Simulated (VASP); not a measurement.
# Li2SiPbS4 (P1) in VASP: a series of runs

One crystal, Li2SiPbS4, is run at these levels: PBE; tasks: single point.

Everything below comes from runs of VASP 6.6.1. Logs are shortened: lines on timing, memory, paths and dates and some standing lists are left out, and cuts for length are marked.

## (1) The structure

The typed cell holds 8 atoms: a = 6.018 Å, b = 6.018 Å, c = 6.018 Å, α = 114.66°, β = 114.66°, γ = 99.52°.

## (2) Single point, PBE

Input file INCAR:

```
SYSTEM = Li2SiPbS4
  PREC = Accurate
  ENCUT = 520
  EDIFF = 1E-6
  ISMEAR = 1
  SIGMA = 0.15
  LREAL = .FALSE.
  LASPH = .TRUE.
  NELM = 100
  ALGO = Normal
  ISIF = 2
  LWAVE = .FALSE.
  LCHARG = .FALSE.
  GGA = PE
  NBANDS = 34
```

Input file KPOINTS:

```
regular mesh
0
G
  3 3 3
  0 0 0
```

Input file POSCAR:

```
Li2SiPbS4
1.0
   -3.2481040000      3.2481040000      3.8872400000
    3.2481040000     -3.2481040000      3.8872400000
    3.2481040000      3.2481040000     -3.8872400000
Li Pb Si S
2 1 1 4
Direct
    0.7182792222      0.2620238191      0.5003820690
    0.2758415089      0.7404108392      0.4626719157
    0.5009483290      0.4976151537     -0.0019754601
    0.0012549324      0.0020349259      0.0014049735
    0.3637979282      0.3597140072      0.4070143690
    0.6459419678      0.0272464150     -0.0248940613
    0.9829656148      0.9674213158      0.6382484982
    0.0130181906      0.6560730313     -0.0000153936
```

Potentials or basis: VASP PAW PBE potentials, release 64 (Li_sv, Pb_d, Si, S).

Run with:

```sh
> cat potpaw_PBE.64/Li_sv/POTCAR potpaw_PBE.64/Pb_d/POTCAR potpaw_PBE.64/Si/POTCAR potpaw_PBE.64/S/POTCAR > POTCAR
> mpirun -np 1 vasp_std > vasp.out
```

OUTCAR:

```text
SYSTEM = Li2SiPbS4
   PREC = Accurate
   ENCUT = 520
   EDIFF = 1E-6
   ISMEAR = 1
   LREAL = .FALSE.
   LASPH = .TRUE.
   NELM = 100
   ISIF = 2
   GGA = PE

 ion  position               nearest neighbor table
   1  0.718  0.262  0.500-   5 2.21   8 2.45   6 2.66
   2  0.276  0.740  0.463-   8 2.32   5 2.36   6 2.45   7 2.69
   3  0.501  0.498  0.998-   5 2.98   6 3.06   8 3.06   7 3.15   7 3.18   8 3.24   6 3.24   5 3.26

   4  0.001  0.002  0.001-   7 2.06   8 2.09   6 2.11   5 2.23
   5  0.364  0.360  0.407-   1 2.21   4 2.23   2 2.36   3 2.98   3 3.26
   6  0.646  0.027  0.975-   4 2.11   2 2.45   1 2.66   3 3.06   3 3.24
   7  0.983  0.967  0.638-   4 2.06   2 2.69   3 3.15   3 3.18
   8  0.013  0.656  1.000-   4 2.09   2 2.32   1 2.45   3 3.06   3 3.24

  LATTYP: Found a body centered tetragonal cell.
 ALAT       =     6.4962080000
 C/A-ratio  =     1.1967720245

  Lattice vectors:

 A1 = (  -3.2481040000,   3.2481040000,   3.8872400000)
 A2 = (   3.2481040000,  -3.2481040000,   3.8872400000)
 A3 = (   3.2481040000,   3.2481040000,  -3.8872400000)

Analysis of symmetry for initial positions (statically):
=====================================================================
 Subroutine PRICEL returns:
 Original cell was already a primitive cell.

 Routine SETGRP: Setting up the symmetry group for a
 body centered tetragonal supercell.

 Subroutine GETGRP returns: Found  1 space group operations
 (whereof  1 operations were pure point group operations)
 out of a pool of 16 trial point group operations.

The static configuration has the point symmetry C_1 .

Analysis of symmetry for dynamics (positions and initial velocities):
=====================================================================
 Subroutine PRICEL returns:
 Original cell was already a primitive cell.

 Routine SETGRP: Setting up the symmetry group for a
 body centered tetragonal supercell.

 Subroutine GETGRP returns: Found  1 space group operations
 (whereof  1 operations were pure point group operations)
 out of a pool of 16 trial point group operations.

The dynamic configuration has the point symmetry C_1 .

 Subroutine INISYM returns: Found  1 space group operations
 (whereof  1 operations are pure point group operations),
 and found     1 'primitive' translations

----------------------------------------------------------------------------------------

                                     Primitive cell

  volume of cell :     164.0443

  direct lattice vectors                    reciprocal lattice vectors
    -3.248104000  3.248104000  3.887240000     0.000000000  0.153935958  0.128625966
     3.248104000 -3.248104000  3.887240000     0.153935958  0.000000000  0.128625966
     3.248104000  3.248104000 -3.887240000     0.153935958  0.153935958  0.000000000

  length of vectors
     6.017557146  6.017557146  6.017557146     0.200601391  0.200601391  0.217698319

  position of ions in fractional coordinates (direct lattice)
     0.718279222  0.262023819  0.500382069
     0.275841509  0.740410839  0.462671916
     0.500948329  0.497615154  0.998024540
     0.001254932  0.002034926  0.001404974
     0.363797928  0.359714007  0.407014369
     0.645941968  0.027246415  0.975105939
     0.982965615  0.967421316  0.638248498
     0.013018191  0.656073031  0.999984606

  ion indices of the primitive-cell ions
   primitive index   ion index
                 1           1
                 2           2
                 3           3
                 4           4
                 5           5
                 6           6
                 7           7
                 8           8

----------------------------------------------------------------------------------------

 KPOINTS: regular mesh

Automatic generation of k-mesh.
 Grid dimensions read from file:
 generate k-points for:    3    3    3

 Generating k-lattice:

  Cartesian coordinates                     Fractional coordinates (reciprocal lattice)
     0.000000000  0.051311986  0.042875322     0.333333333  0.000000000 -0.000000000
     0.051311986  0.000000000  0.042875322     0.000000000  0.333333333 -0.000000000
     0.051311986  0.051311986  0.000000000     0.000000000  0.000000000  0.333333333

  Length of vectors
     0.066867130  0.066867130  0.072566106

  Shift w.r.t. Gamma in fractional coordinates (k-lattice)
     0.000000000  0.000000000  0.000000000

 Subroutine IBZKPT returns following result:
 ===========================================

 Found     14 irreducible k-points:

 Following reciprocal coordinates:
            Coordinates               Weight
  0.000000  0.000000  0.000000      1.000000
  0.333333 -0.000000  0.000000      2.000000
 -0.000000  0.333333  0.000000      2.000000
 -0.000000  0.333333 -0.333333      2.000000
  0.333333 -0.000000 -0.333333      2.000000
  0.333333  0.333333  0.000000      2.000000
 -0.000000 -0.333333 -0.333333      2.000000
  0.333333  0.333333  0.333333      2.000000
 -0.333333 -0.000000 -0.333333      2.000000
 -0.333333  0.333333  0.000000      2.000000
  0.000000  0.000000 -0.333333      2.000000
 -0.333333  0.333333  0.333333      2.000000
 -0.333333  0.333333 -0.333333      2.000000
 -0.333333 -0.333333  0.333333      2.000000
   k-points           NKPTS =     14   k-points in BZ     NKDIM =     14   number of bands    NBANDS=     34
   number of dos      NEDOS =    301   number of ions     NIONS =      8
   total plane-waves  NPLWV = 110592
   dimension x,y,z NGX =    48 NGY =   48 NGZ =   48
   dimension x,y,z NGXF=    96 NGYF=   96 NGZF=   96
   ions per type =               2   1   1   4
   NGX,Y,Z   is equivalent  to a cutoff of  13.26, 13.26, 13.26 a.u.
   NGXF,Y,Z  is equivalent  to a cutoff of  26.52, 26.52, 26.52 a.u.
 SYSTEM =  Li2SiPbS4
   PREC   = accura    normal or accurate (medium, high low for compatibility)
   ISTART =      0    job   : 0-new  1-cont  2-samecut
   ICHARG =      2    charge: 1-file 2-atom 10-const
   ISPIN  =      1    spin polarized calculation?
   LNONCOLLINEAR =      F non collinear calculations
   LSORBIT =      F    spin-orbit coupling
   LASPH  =      T    aspherical Exc in radial PAW
   ENCUT  =  520.0 eV  38.22 Ry    6.18 a.u.  11.19 11.19 11.19*2*pi/ulx,y,z
   NELM   =    100;   NELMIN=  2; NELMDL= -5     # of ELM steps
   EDIFF  = 0.1E-05   stopping-criterion for ELM
   LREAL  =      F    real-space projection
   EDIFFG = 0.1E-04   stopping-criterion for IOM
   NSW    =      0    number of steps for IOM
   IBRION =     -1    ionic relax: 0-MD 1-quasi-New 2-CG
   NFREE  =      0    steps in history (QN), initial steepest desc. (CG)
   ISIF   =      2    stress and relaxation
   ISYM   =      2    0-nonsym 1-usesym 2-fastsym
   POTIM  = 0.5000    time-step for ionic-motion
   TEBEG  =    0.0;   TEEND  =   0.0 temperature during run
   PSTRESS=    0.0 pullay stress
   NELECT =      48.0000    total number of electrons
   NUPDOWN=      -1.0000    fix difference up-down
   EMIN   =  10.00;   EMAX   =-10.00  energy-range for DOS
   EFERMI =   0.00;   METHOD = LEGACY
   ISMEAR =     1;   SIGMA  =   0.15  broadening in eV -4-tet -1-fermi 0-gaus
   EFERMI_NEDOS =   21; number of points for ismear=-14 and -15
   IALGO  =     38    algorithm
   IMIX   =      4    mixing-type and parameters
     AMIX     =   0.40;   BMIX     =  1.00
     AMIX_MAG =   1.60;   BMIX_MAG =  1.00
  volume/ion in A,a.u.               =      20.51       138.38
  Fermi-wavevector in a.u.,A,eV,Ry     =   1.086846  2.053842 16.071680  1.181235
  Thomas-Fermi vector in A             =   2.222992
   LORBIT       =      0    0 simple, 1 ext, 2 COOP (PROOUT), +10 PAW based schemes
   GGA     = PE    functional components
   LHFCALC =     F    Hartree Fock is set to
   AEXX    =    0.0000 exact exchange contribution
   IVDW    =     0    specifies the selected vdW correction
   LEPSILON=     F    determine dielectric tensor
   LRPA    =     F    only Hartree local field effects (RPA)
 non-spin polarized calculation
 Methfessel and Paxton  Order N= 1 SIGMA  =   0.15
  energy-cutoff  :      520.00
  volume of cell :      164.04
 maximum number of plane-waves:      4423
 NGX is ok and might be reduce to    48
   NGX = 23   NGY = 23   NGZ = 23

 number of electron      47.9999999 magnetization

 Free energy of the ion-electron system (eV)
  ---------------------------------------------------
  ext. energy  EPLUGINS =         0.00000000
  ---------------------------------------------------
  free energy    TOTEN  =       -36.56788295 eV

  energy without entropy =      -36.57006303  energy(sigma->0) =      -36.56860964

 E-fermi :   3.5087     XC(G=0):  -9.0455

 val. band max:        3.3966861527   @ k =  -0.3333   0.3333   0.3333
 cond. band min:       5.7974232774   @ k =  -0.3333   0.3333  -0.3333
 fundamental gap:      2.4007371247
 Fermi energy:         3.5087134063

 k-point     1 :       0.0000    0.0000    0.0000
  band No.  band energies     occupation
      1     -41.3289      2.00000
      2     -41.1635      2.00000
      3     -12.7871      2.00000
      4     -12.7781      2.00000
      5     -12.7723      2.00000
      6     -12.7661      2.00000
[... 26 lines left out ...]
     33      10.2782      0.00000
     34      10.9999      0.00000

 k-point     2 :       0.3333   -0.0000    0.0000
  band No.  band energies     occupation
      1     -41.3289      2.00000
      2     -41.1635      2.00000
      3     -12.7881      2.00000
      4     -12.7768      2.00000
      5     -12.7689      2.00000
      6     -12.7622      2.00000
[... 26 lines left out ...]
     33      10.3730      0.00000
     34      10.8647      0.00000
[... 405 lines left out ...]
     33      10.7117      0.00000
     34      11.1882      0.00000

 k-point    14 :      -0.3333   -0.3333    0.3333
  band No.  band energies     occupation
      1     -41.3289      2.00000
      2     -41.1635      2.00000
      3     -12.7818      2.00000
      4     -12.7772      2.00000
      5     -12.7679      2.00000
      6     -12.7615      2.00000
[... 26 lines left out ...]
     33      10.1849      0.00000
     34      11.1083      0.00000

------------------------ aborting loop because EDIFF is reached ----------------------------------------

  FORCE on cell =-STRESS in cart. coord.  units (eV):
  Direction    XX          YY          ZZ          XY          YZ          ZX
  --------------------------------------------------------------------------------------
  -------------------------------------------------------------------------------------
  Total        1.9085943      1.9021845      1.8501738     -0.8993461     -1.0190884     -1.3975713
  in kB       18.6407335     18.5781313     18.0701562     -8.7836741     -9.9531657    -13.6497077
  external PRESSURE =      18.4296736 kB  Pullay stress =       0.0000000 kB

 VOLUME and BASIS-vectors are now :
 -----------------------------------------------------------------------------
  energy-cutoff  :      520.00
  volume of cell :      164.04
      direct lattice vectors                 reciprocal lattice vectors
    -3.248104000  3.248104000  3.887240000     0.000000000  0.153935958  0.128625966
     3.248104000 -3.248104000  3.887240000     0.153935958  0.000000000  0.128625966
     3.248104000  3.248104000 -3.887240000     0.153935958  0.153935958  0.000000000

 POSITION                                       TOTAL-FORCE (eV/Angst)
 -----------------------------------------------------------------------------------
      0.14333      3.10726      1.86557        -0.631823      0.652215      0.299842
      3.01178     -0.00616      2.15190         0.503189      0.139946     -0.189677
      3.23086      3.25251      0.00210        -0.092053     -0.008446     -0.018250
      0.00710      0.00203      0.00733         1.000208      0.507728      0.269617
      1.30876      1.33529      1.23030        -0.369096     -1.045456     -0.742936
      1.15766      5.17683     -1.17363         0.724854     -0.036938     -0.245217
      2.02261      2.12359      5.10060        -0.555374     -0.732765      0.959002
      5.33676      1.15934     -1.28626        -0.579905      0.523717     -0.332379
 -----------------------------------------------------------------------------------
    total drift:                                0.000481      0.000033      0.000067

  FREE ENERGIE OF THE ION-ELECTRON SYSTEM (eV)
  ---------------------------------------------------
  free  energy   TOTEN  =       -36.5678829479 eV

  energy  without entropy=      -36.5700630331  energy(sigma->0) =      -36.56860964
```

Run time: 2 min. Hardware: 1 thread of AMD EPYC 7R13 (Zen 3), shared host; peak memory 0.33 GiB.

What came out:

```
Free energy            : -36.5679 eV
Largest force          : 1.335 eV/Å
Band gap on the k mesh : 2.40 eV, indirect (least direct gap 2.41 eV)
```

Forces on the atoms (eV/Å):
```
Li  -0.632  0.652  0.300
Li   0.503  0.140 -0.190
Pb  -0.092 -0.008 -0.018
Si   1.000  0.508  0.270
S   -0.369 -1.045 -0.743
S    0.725 -0.037 -0.245
S   -0.555 -0.733  0.959
S   -0.580  0.524 -0.332
```

Caveat: the k mesh is coarse (spacing up to 0.46 Å⁻¹), so the values aren't converged; the cutoff is under 1.25 times the usual one of these potentials, so pressure, stress and relaxed cells hold a basis-set (Pulay) error; spin-orbit coupling is left out, which as a rule narrows the gap of such compounds by several tenths of an eV; an odd mesh through Γ misses points on the zone boundary, where band edges often lie; forces of over 1 eV/Å show positions far from the minimum, so gaps and moduli don't describe the material at rest.

[end of part 1 of 2]
